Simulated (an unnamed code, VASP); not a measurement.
## SnIr in two plane-wave programs

One calculation is typed for both programs; each brings its own data sets. How far apart do they land? The cell is taken from a series of runs on this material, whose earlier steps may have relaxed, scaled, displaced or heated it; both programs get it as it stands.

Main program and level: unnamed code; plane waves, with VASP 6.6.1 beside it; PBEsol.

## Step 1: The starting structure

It takes space group P6_3/mmc (No. 194, hexagonal). The conventional cell has a = 3.980 Å, b = 3.980 Å, c = 5.556 Å, α = 90.00°, β = 90.00°, γ = 120.00°. Nearest to Sn lie 6 Ir at 2.69 Å. Nearest to Ir lie 6 Sn at 2.69 Å and 2 Ir at 2.78 Å. Farther neighbours are not listed.

Structure file:

```xyz
4
Lattice="3.9800 0.0000 0.0000 -1.9900 3.4468 0.0000 0.0000 0.0000 5.5560" Properties=species:S:1:pos:R:3 pbc="T T T"
Sn    0.0000    2.2979    1.3890
Sn    1.9900    1.1489    4.1670
Ir    0.0000    0.0000    0.0000
Ir    0.0000    0.0000    2.7780
```

## Step 2: VASP: relaxation of cell and atoms, PBEsol

The relaxed volume is the usual yardstick between codes: in a stiff, nearly cubic crystal its relative difference is about their pressure difference at one cell divided by the bulk modulus.

Lines of VASP's logs that name or quote its potential files are left out.

INCAR reads:

```
SYSTEM = SnIr
PREC = Accurate
ENCUT = 500
EDIFF = 1E-07
NELM = 120
ISMEAR = 0
SIGMA = 0.1
LREAL = .FALSE.
ALGO = Normal
GGA = PS
NBANDS = 29
LASPH = .TRUE.
LORBIT = 11
LWAVE = .FALSE.
LCHARG = .FALSE.
ISIF = 3
IBRION = 2
NSW = 80
EDIFFG = -0.005
GGA_COMPAT = .FALSE.
NELMIN = 4
KPAR = 2
```

POSCAR reads:

```
SnIr
1.0
    3.9800000000      0.0000000000      0.0000000000
   -1.9900000000      3.4467810000      0.0000000000
    0.0000000000      0.0000000000      5.5560000000
Sn Ir
2 2
Direct
    0.3333333334      0.6666666668      0.2500000000
    0.6666666668      0.3333333334      0.7500000000
    0.0000000001      0.0000000001      0.0000000000
    0.0000000001      0.0000000001      0.5000000000
```

KPOINTS reads:

```
Automatic mesh
0
Gamma
12 12 6
0 0 0
```

The projector-augmented-wave data sets are Sn_d and Ir (PBE family, release 64).

Command:

```bash
$ mpirun -np 2 vasp_std
```

Numbers of over 12 decimals in the logs are rounded to 6 here.

Output:

```text
[banner, memory and clock lines left out]
running    2 mpi-ranks, on    1 nodes
 distrk:  each k-point on    1 cores,    2 groups
 distr:  one band on    1 cores,    1 groups

 POSCAR found type information on POSCAR SnIr
 POSCAR found :  2 types and       4 ions
|                                                                             |
|               ----> ADVICE to this user running VASP <----                  |
|                                                                             |
|     You enforced a specific xc type in the INCAR file but a different       |
|     [... a line on the potential file left out ...]
|     I HOPE YOU KNOW WHAT YOU ARE DOING!                                     |
|                                                                             |

 LDA part: xc-table for (Slater+PW92), standard interpolation
 POSCAR, INCAR and KPOINTS ok, starting setup
 FFT: planning ... GRIDC
 FFT: planning ... GRID_SOFT
 FFT: planning ... GRID
 WAVECAR not read
 entering main loop
       N       E                     dE             d eps       ncg     rms          rms(c)
DAV:   1     0.493144065317E+03    0.49314E+03   -0.21589E+04  4510   0.232E+03
DAV:   2     0.328410725344E+02   -0.46030E+03   -0.44615E+03  4408   0.595E+02
DAV:   3    -0.269899590764E+02   -0.59831E+02   -0.56792E+02  4892   0.198E+02
DAV:   4    -0.296625157088E+02   -0.26726E+01   -0.26442E+01  5113   0.457E+01
DAV:   5    -0.297374245304E+02   -0.74909E-01   -0.74890E-01  5438   0.726E+00    0.143E+01
DAV:   6    -0.292084548840E+02    0.52897E+00   -0.15549E+00  5280   0.109E+01    0.507E+00
DAV:   7    -0.290768138708E+02    0.13164E+00   -0.26637E-01  5787   0.575E+00    0.303E+00
DAV:   8    -0.290439346033E+02    0.32879E-01   -0.77204E-02  5730   0.240E+00    0.211E-01
DAV:   9    -0.290429262109E+02    0.10084E-02   -0.91948E-03  5462   0.128E+00    0.904E-02
DAV:  10    -0.290427865001E+02    0.13971E-03   -0.66846E-04  6169   0.247E-01    0.345E-02
DAV:  11    -0.290427922080E+02   -0.57079E-05   -0.59210E-05  5062   0.613E-02    0.696E-03
DAV:  12    -0.290427923579E+02   -0.14993E-06   -0.73404E-06  5876   0.248E-02    0.471E-03
DAV:  13    -0.290427919957E+02    0.36220E-06   -0.71927E-07  5040   0.114E-02    0.943E-04
DAV:  14    -0.290427919920E+02    0.37362E-08   -0.83148E-08  2874   0.266E-03
   1 F= -.29042792E+02 E0= -.29040068E+02  d E =-.290428E+02
[...]
2 F= -.29031991E+02 E0= -.29029462E+02  d E =0.108015E-01
[...]
3 F= -.29047181E+02 E0= -.29044547E+02  d E =-.438890E-02
[...]
4 F= -.29047897E+02 E0= -.29045327E+02  d E =-.716117E-03
 trial-energy change:   -0.000716  1 .order   -0.000714   -0.001236   -0.000192
 step:   1.0263(harm=  1.0289)  dis= 0.00000  next Energy=   -29.047914 (dE=-0.733E-03)
 bond charge predicted
       N       E                     dE             d eps       ncg     rms          rms(c)
DAV:   1    -0.290480398696E+02   -0.14288E-03   -0.51352E-03  4778   0.578E-01    0.657E-02
DAV:   2    -0.290479497106E+02    0.90159E-04   -0.27414E-04  5131   0.220E-01    0.358E-02
DAV:   3    -0.290479221170E+02    0.27594E-04   -0.33888E-05  5828   0.794E-02    0.169E-02
DAV:   4    -0.290479147008E+02    0.74162E-05   -0.13672E-05  6799   0.427E-02    0.332E-03
DAV:   5    -0.290479151343E+02   -0.43347E-06   -0.37427E-06  4775   0.194E-02    0.129E-03
DAV:   6    -0.290479151840E+02   -0.49665E-07   -0.10967E-07  2721   0.348E-03
   5 F= -.29047915E+02 E0= -.29045353E+02  d E =-.734290E-03
 curvature:  -0.55 expect dE=-0.783E-06 dE for cont linesearch -0.605E-07
 trial: gam=-0.01504 g(F)=  0.186E-44 g(S)=  0.144E-05 ort = 0.129E-04 (trialstep = 0.901E+00)
 search vector abs. value=  0.139E-05
 reached required accuracy - stopping structural energy minimisation
```

Parts of OUTCAR (step 2):

```text
ion  position               nearest neighbor table
   1  0.333  0.667  0.250-   3 2.69   4 2.69   3 2.69   4 2.69   3 2.69   4 2.69   2 3.61   2 3.61
                             2 3.61   2 3.61   2 3.61   2 3.61
   2  0.667  0.333  0.750-   3 2.69   4 2.69   3 2.69   4 2.69   3 2.69   4 2.69   1 3.61   1 3.61
                             1 3.61   1 3.61   1 3.61   1 3.61
   3  0.000  0.000  0.000-   1 2.69   2 2.69   2 2.69   1 2.69   2 2.69   1 2.69   4 2.78   4 2.78

  LATTYP: Found a hexagonal cell.
 ALAT       =     3.9800000000
 C/A-ratio  =     1.3959798995

 Subroutine GETGRP returns: Found 24 space group operations
 (whereof 12 operations were pure point group operations)

The static configuration has the point symmetry D_3d.
 The point group associated with its full space group is D_6h.

 Found     76 irreducible k-points:

   k-points           NKPTS =     76   k-points in BZ     NKDIM =     76   number of bands    NBANDS=     29

   dimension x,y,z NGX =    30 NGY =   30 NGZ =   42
   dimension x,y,z NGXF=    60 NGYF=   60 NGZF=   84

   ENCUT  =  500.0 eV  36.75 Ry    6.06 a.u.   7.26  7.26 10.13*2*pi/ulx,y,z

   NELECT =      46.0000    total number of electrons

 k-points in reciprocal lattice and weights: Automatic mesh
   0.00000000  0.00000000  0.00000000       0.001
   0.08333333 -0.00000000  0.00000000       0.007
   0.16666667  0.00000000  0.00000000       0.007
   0.25000000  0.00000000  0.00000000       0.007
   0.33333333  0.00000000  0.00000000       0.007
   0.41666667  0.00000000  0.00000000       0.007
   0.50000000  0.00000000  0.00000000       0.003
   0.08333333  0.08333333  0.00000000       0.007
   0.16666667  0.08333333  0.00000000       0.014
[...]
0.33333333  0.25000000  0.50000000       0.014
   0.33333333  0.33333333  0.50000000       0.002

 average (electrostatic) potential at core
       1 -97.5491       2 -97.5491       3 -48.6784       4 -48.6784

 E-fermi :   8.7455

 k-point     1 :       0.0000    0.0000    0.0000
  band No.  band energies     occupation
    ...
     18       6.0121      2.00000
     19       6.8756      2.00000
     20       6.8756      2.00000
     21       8.3272      2.00000
     22       8.3272      2.00000
     23      11.5209      0.00000
     24      11.6362      0.00000
     25      11.6362      0.00000
     26      13.6169      0.00000
     27      13.9738      0.00000
    ...

 k-point     2 :       0.0833   -0.0000    0.0000
  band No.  band energies     occupation
    ...
     18       5.9885      2.00000
     19       6.7756      2.00000
     20       6.9139      2.00000
     21       8.2999      2.00000
     22       8.3291      2.00000
     23      11.0274      0.00000
     24      11.4624      0.00000
     25      11.4783      0.00000
     26      13.5570      0.00000
     27      14.1137      0.00000
    ...

 k-point     3 :       0.1667    0.0000    0.0000
  band No.  band energies     occupation
    ...
     18       5.9640      2.00000
     19       6.5258      2.00000
     20       7.0212      2.00000
     21       8.2342      2.00000
     22       8.3350      2.00000
     23       9.7953      0.00000
     24      10.9450      0.00000
     25      11.3213      0.00000
     26      13.3072      0.00000
     27      14.2947      0.00000
    ...

  Total       -0.0065740     -0.0065740     -0.0057095      0.0000000      0.0000000      0.0000000
  in kB       -0.1371055     -0.1371055     -0.1190759      0.0000000      0.0000000      0.0000000
  external PRESSURE =      -0.1310957 kB  Pullay stress =       0.0000000 kB

  energy-cutoff  :      500.00
  volume of cell :       76.82
      direct lattice vectors                 reciprocal lattice vectors
     3.979226347  0.000000000 -0.000000000     0.251305131  0.145091090  0.000000000
    -1.989613173  3.446110997 -0.000000000    -0.000000000  0.290182180  0.000000000
    -0.000000000 -0.000000000  5.602143771    -0.000000000  0.000000000  0.178503095

 POSITION                                       TOTAL-FORCE (eV/Angst)
 -----------------------------------------------------------------------------------
     -0.00000      2.29741      1.40054         0.000000      0.000000      0.000000
      1.98961      1.14870      4.20161        -0.000000     -0.000000     -0.000000
      0.00000      0.00000     -0.00000         0.000000      0.000000      0.000000
      0.00000      0.00000      2.80107        -0.000000      0.000000      0.000000
 -----------------------------------------------------------------------------------
    total drift:                               -0.000000     -0.000000      0.000000

  FREE ENERGIE OF THE ION-ELECTRON SYSTEM (eV)
  ---------------------------------------------------
  free  energy   TOTEN  =       -29.0479151840 eV

  energy  without entropy=      -29.0427913819  energy(sigma->0) =      -29.04535328

 reached required accuracy - stopping structural energy minimisation

 total charge
# of ion       s       p       d       tot
------------------------------------------
    1        1.106   1.212  10.092  12.410
    2        1.106   1.212  10.092  12.410
    3        0.651   0.510   7.261   8.422
    4        0.651   0.510   7.261   8.422
--------------------------------------------------
tot          3.514   3.444  34.707  41.665

[... 3 further parts left out ...]
```

The run keeps the 24 symmetry operations of its start, so it cannot find a distortion of lower symmetry.

## Step 3: unnamed code: relaxation of cell and atoms, PBEsol

The unnamed code runs on its default PAW (the set named soft_2) files.

The same cell, functional, mesh and smearing now go to the unnamed code, which takes its cutoff from its data sets.

input.yaml reads:

```yaml
crystal:
  lattice:
    - [3.98, 0.0, 0.0]
    - [-1.99, 3.4467811071, 0.0]
    - [0.0, 0.0, 5.556]
  atoms:
    - { symbol: Sn, position: [0.3333333333, 0.6666666667, 0.25] }
    - { symbol: Sn, position: [0.6666666667, 0.3333333333, 0.75] }
    - { symbol: Ir, position: [0.0, 0.0, 0.0] }
    - { symbol: Ir, position: [0.0, 0.0, 0.5] }
kpoints:
  mp_grid: { grid: [12, 12, 6] }
hamiltonian:
  xc: pbesol
scf:
  occupations: { method: gaussian, width: 0.1 }
output:
  forces: true
  stress: true
  eigenvalues: true
relax:
  adjacent_minimum: "off"
  f_tol: 0.005
  max_steps: 60
  cell: { stress_tol: 0.03 }
```

Command:

```bash
$ dft run input.yaml --threads 4 --pin off --max-ram 8192MiB --backend cpu --events-out ev --progress --plain --runs-dir out
```

Output:

```text
Engine: dft, aarch64-unknown-linux-gnu
Pseudopotentials: kind: paw
Pseudopotential: Sn, paw, valence charge 14, recommended cutoff 420 eV (normal), Sn.paw
Pseudopotential: Ir, paw, valence charge 17, recommended cutoff 420 eV (normal), Ir.paw
Functional definition: PBEsol
  exchange = pbesol_x
  correlation = pbesol_c
Crystal: 4 atoms, lattice volume = 76.218 Å³
Basis set: ecut = 420 eV, 1519 PW (Γ), exchange–correlation on 54×54×80 points (8 copies of the dense FFT grid, shifted against one another)
Bands: 38, of which v1, the nominal top of the filled ones, is band 31 counted from 1 (30 counted from 0)
Symmetry: 24 space group operations
Space group: P63/mmc (ITA 194), of the structure as read, at distance tolerance 4.2e-5 Å
k-points: 76 of 864
Non-local potential: Sn, projectors of the file, l = 0: 2, l = 1: 2, l = 2: 2, l = 3: 2
Non-local potential: Ir, projectors of the file, l = 0: 3, l = 1: 2, l = 2: 2, l = 3: 1
PAW form: soft (Blöchl's): semilocal exchange-correlation on the pseudo side does not see the compensation charge
PAW frozen core: Sn, regenerated for the run's functional, and the local potential with it (the file was generated under x = pbe(κ = 0.804, μ = 0.219515), c = pbe(β = 0.066725))
PAW frozen core: Ir, regenerated for the run's functional, and the local potential with it (the file was generated under x = pbe(κ = 0.804, μ = 0.219515), c = pbe(β = 0.066725))
PAW one-centre angular grid: Sn, 590 points (default); XC on 64 Gauss nodes
PAW one-centre angular grid: Ir, 590 points (default); XC on 64 Gauss nodes
Initial density: superposition of atomic densities (neutral atoms: chi_scale 0, normalization atom), corrected by the library's trained network
Initial wavefunctions: pseudopotential atomic-orbital guess
Functional: x = pbesol(κ = 0.804, μ = 0.123457), c = pbesol(β = 0.046)
SCF iter   1: F=—  HF=-35498.458851 eV  |F-HF|=—  |Δ(HF+E_count)|=         —  Δρ=4.66e-3  dr2=1.04e-2  ethr=1.77e-3  ⟨swp⟩=6.3  Hψ=11493  notcnv=0  defer=7
preconditioner: auto → Kerker (q_TF=auto, 2.636 Å⁻¹)  [metal: Δε(μ)=0.058 eV  Ē_g=15.455 eV  σ=0.100 eV  W_gap=0.31  n_scr=22 (ndim 8)  ℏωp=28.8 eV  f_vac=0.004  D(μ)=1.12/eV (n_scr^D=2)]
SCF iter   2: F=—  HF=-35498.455538 eV  |F-HF|=—  |Δ(HF+E_count)|=   3.31e-3  Δρ=2.41e-3  dr2=3.10e-3  ethr=1.68e-5  ⟨swp⟩=2.0  Hψ=4442  notcnv=0  defer=7
SCF iter   3: F=—  HF=-35498.454742 eV  |F-HF|=—  |Δ(HF+E_count)|=   7.96e-4  Δρ=4.26e-4  dr2=1.37e-4  ethr=5.01e-6  ⟨swp⟩=2.0  Hψ=4370  notcnv=0  defer=7
SCF iter   4: F=—  HF=-35498.454728 eV  |F-HF|=—  |Δ(HF+E_count)|=   1.37e-5  Δρ=1.26e-4  dr2=1.87e-5  ethr=2.21e-7  ⟨swp⟩=2.1  Hψ=3574  notcnv=0  defer=7
SCF iter   5: F=—  HF=-35498.454730 eV  |F-HF|=—  |Δ(HF+E_count)|=   2.36e-6  Δρ=4.11e-5  dr2=1.64e-6  ethr=3.01e-8  ⟨swp⟩=2.1  Hψ=3582  notcnv=0  defer=7
SCF iter   6: F=-35498.454731 eV  HF=-35498.454731 eV  |F-HF|=3.01e-9  |Δ(HF+E_count)|=   2.58e-7  Δρ=9.38e-6  dr2=6.79e-8  ethr=1.61e-10  ⟨swp⟩=7.8  Hψ=12671  notcnv=0
SCF 1 converged in 6 iterations: F = -35498.454731 eV  dr2 = 6.79e-8
  greatest PAW one-centre occupation: 1.000 electrons in one spin orbital (limit 2), on the Ir atom at site 3 (counted from 0), in its partial waves of l = 0
relax step   1: F+E_penalty+E_count = -35498.45473069 eV  Δ(F+E_penalty+E_count) = +0.000e0 eV  max|allowed force component| = 4.626e-18 eV/Å  Δτ_max = 0.0000 Å  P = +1.440 GPa  Ω = 76.218 Å³  (6 SCF iters, dr2 threshold 1.00e-7 eV, accepted)
[...]
relax step   3: F+E_penalty+E_count = -35498.45862840 eV  Δ(F+E_penalty+E_count) = -3.898e-3 eV  max|allowed force component| = 5.782e-17 eV/Å  Δτ_max = 0.0000 Å  P = -0.082 GPa  Ω = 76.798 Å³  energy of the carried Pulay correction = -3.745e-4 eV  (9 SCF iters, accepted)
[...]
relax step   4: F+E_penalty+E_count = -35498.45865921 eV  Δ(F+E_penalty+E_count) = -3.082e-5 eV  max|allowed force component| = 9.252e-18 eV/Å  Δτ_max = 0.0000 Å  P = -0.005 GPa  Ω = 76.766 Å³  energy of the carried Pulay correction = -3.532e-4 eV  (6 SCF iters, dr2 threshold 2.65e-8 eV, accepted)
[...]
relax step   5: F+E_penalty+E_count = -35498.45900117 eV  Δ(F+E_penalty+E_count) = -3.420e-4 eV  max|allowed force component| = 9.252e-18 eV/Å  Δτ_max = 0.0000 Å  P = -0.009 GPa  Ω = 76.766 Å³  stress off target by 1.11e-2 GPa  SCF on the basis re-selected at this cell (its energy is not comparable with the rows above)  (9 SCF iters)
basis re-selected at this cell: Δ(F+E_penalty+E_count) = -3.420e-4 eV, ΔP = -0.004 GPa vs the last step (what re-selecting the basis moved, of the pressure what is left beyond the Pulay correction that the steps carried, after the strain that the cell walked since its last selection, with what the two solves' SCF thresholds leave and, on support functions, any second-order correction that the steps lacked; it is no m [...]
SCF converged after 9 iterations
Free energy (F): -35498.459001 eV
Harris-Foulkes:  -35498.459001 eV  (|F-HF|=1.46e-11)
Internal energy: -35498.453860 eV  (E = F + TS)
E sigma→0 (E₀):  -35498.456431 eV
Entropy (-TS):   -0.005141 eV (-1.285 meV/atom)
Fermi energy:    16.390892 eV
--- Per-component energies (eV) ---
  E_band       = -438.640629
  E_kinetic    = 1629.948392
  E_local      = -4485.337793  (includes V_loc(G=0)·N_el)
  E_nonlocal   = 95.791663
  E_hartree    = 2153.801191
  E_xc         = -1291.346242
  E_vxc        = -793.783303  (∫ρ·V_xc dr)
  E_paw        = -26316.956931  (= ΣΔE_a)
  E_vpaw       = -1192.862093  (= ΣTr[D̂ρ^β])
  E_aug_tail   = 0.000122  (compensation charges beyond the density's cutoff)
  E_ewald      = -7285.454511
  E_core_change = 1.100249  (= ΣΔE_core)
  E_smearing   = -0.005141  (= −TS)
  E_closure    = 0.000000  (closes the sum)
  Σ components = -35498.459001   (vs F -35498.459001, Δ=0.00e0)
--- Forces (eV/Å), atoms counted from 1 ---
  atom   1  Sn     0.00000000     0.00000000    -0.00000000
  atom   2  Sn     0.00000000    -0.00000000     0.00000000
  atom   3  Ir     0.00000000     0.00000000    -0.00000000
  atom   4  Ir     0.00000000    -0.00000000     0.00000000
  max |Σ_I F_I| component: 1.85e-17 eV/Å
--- Stress (GPa, compression-positive) ---
       -0.011082       0.000000       0.000000
       -0.000000      -0.011082       0.000000
        0.000000       0.000000      -0.004474
  P = ⅓ Tr σ = -0.0089 GPa (-0.089 kbar)
--- Band table (eV; the first three rows and the last of 76) ---
  k-point 0: bands = [... 27 lower, 14.5147, 15.9751, 15.9751, 19.1858, 19.2654, 19.2654, 21.2252, 21.5860, ... 3 higher]
  k-point 1: bands = [... 27 lower, 14.3186, 15.6495, 15.6495, 18.6088, 19.7489, 19.7489, 20.8254, 21.6001, ... 3 higher]
  k-point 2: bands = [... 27 lower, 14.0291, 15.0411, 15.0411, 17.8351, 19.3634, 20.7906, 20.7906, 22.2996, ... 3 higher]
  k-point 75: bands = [... 27 lower, 14.5527, 14.5801, 14.5801, 16.6489, 16.6489, 16.7816, 16.7816, 23.5401, ... 3 higher]
--- Relaxed structure (4 steps of the walk, 3 accepted, 1 SCFs on fresh bases) ---
  F+E_penalty+E_count = -35498.45900117 eV   max|allowed force component| = 9.252e-18 eV/Å   (the final SCF, on the basis selected at the relaxed cell)
  cell:  # Å, volume = 76.7658 Å³
    - [3.979120, 0.0, 0]
    - [-1.989560, 3.446019, 0]
    - [0, 0, 5.598391]
  atoms:
    - { symbol: Sn, position: [0.333333, 0.666667, 0.250000] }
    - { symbol: Sn, position: [0.666667, 0.333333, 0.75] }
    - { symbol: Ir, position: [0, 0, 0] }
    - { symbol: Ir, position: [0, 0, 0.500000] }
```

Wall time 15 s (4 threads of Arm Neoverse V1, shared host); peak memory 0.52 GiB.

## Step 4: Comparison

Known differences besides the potentials themselves: the data sets hold 62 valence electrons in the unnamed code (on its default PAW (the set named soft_2) files) and 46 in VASP; the cutoff is 420 eV in the unnamed code and 500 eV in VASP; the unnamed code makes its cores anew for this functional, VASP keeps those of its PBE data sets; the unnamed code adds a Pulay correction to the stress that steers its cell, VASP none. Total energies have different zeros and are not compared.

Both answers:

```
                                         quantity  unnamed  VASP  difference
                                      volume (Å³)   76.77  76.82     -0.07 %
edge a after relaxation, in the typed setting (Å)   3.979  3.979     +0.00 %
edge c after relaxation, in the typed setting (Å)   5.598  5.602     -0.07 %
```

## Step 5: Results

```json
{
 "difference in volume (relaxation of cell and atoms, PBEsol)": "-0.072 %"
}
```

**Reading.** The difference in volume is -0.072 % (relaxation of cell and atoms, PBEsol), within the 1.2 % picked in this series as the mark of a large difference, as far as the stopping tolerances let one tell. The data sets hold unlike numbers of valence electrons (62 in the unnamed code and 46 in VASP), so part of the differences may come from the potentials. 2 further pairs of this series are not shown here. Such differences can come from data sets, numerical settings and the points named under the comparisons, not from the functional's error against experiment.

[Lines on the potential files, build, host, timing and source positions are cut from VASP's logs without a mark.]

[Logs are printed without paths, hosts, clocks, repeated set-up lines and the standing remarks that a program may print on its own settings, such as how far it seeks lower states.]

[Hosts, paths, dates, database ids (printed as entryN), source tags and the programs' standing remarks are cut or masked in the printed files.]

[VASP runs that did not converge can be left out without a line of their own.]
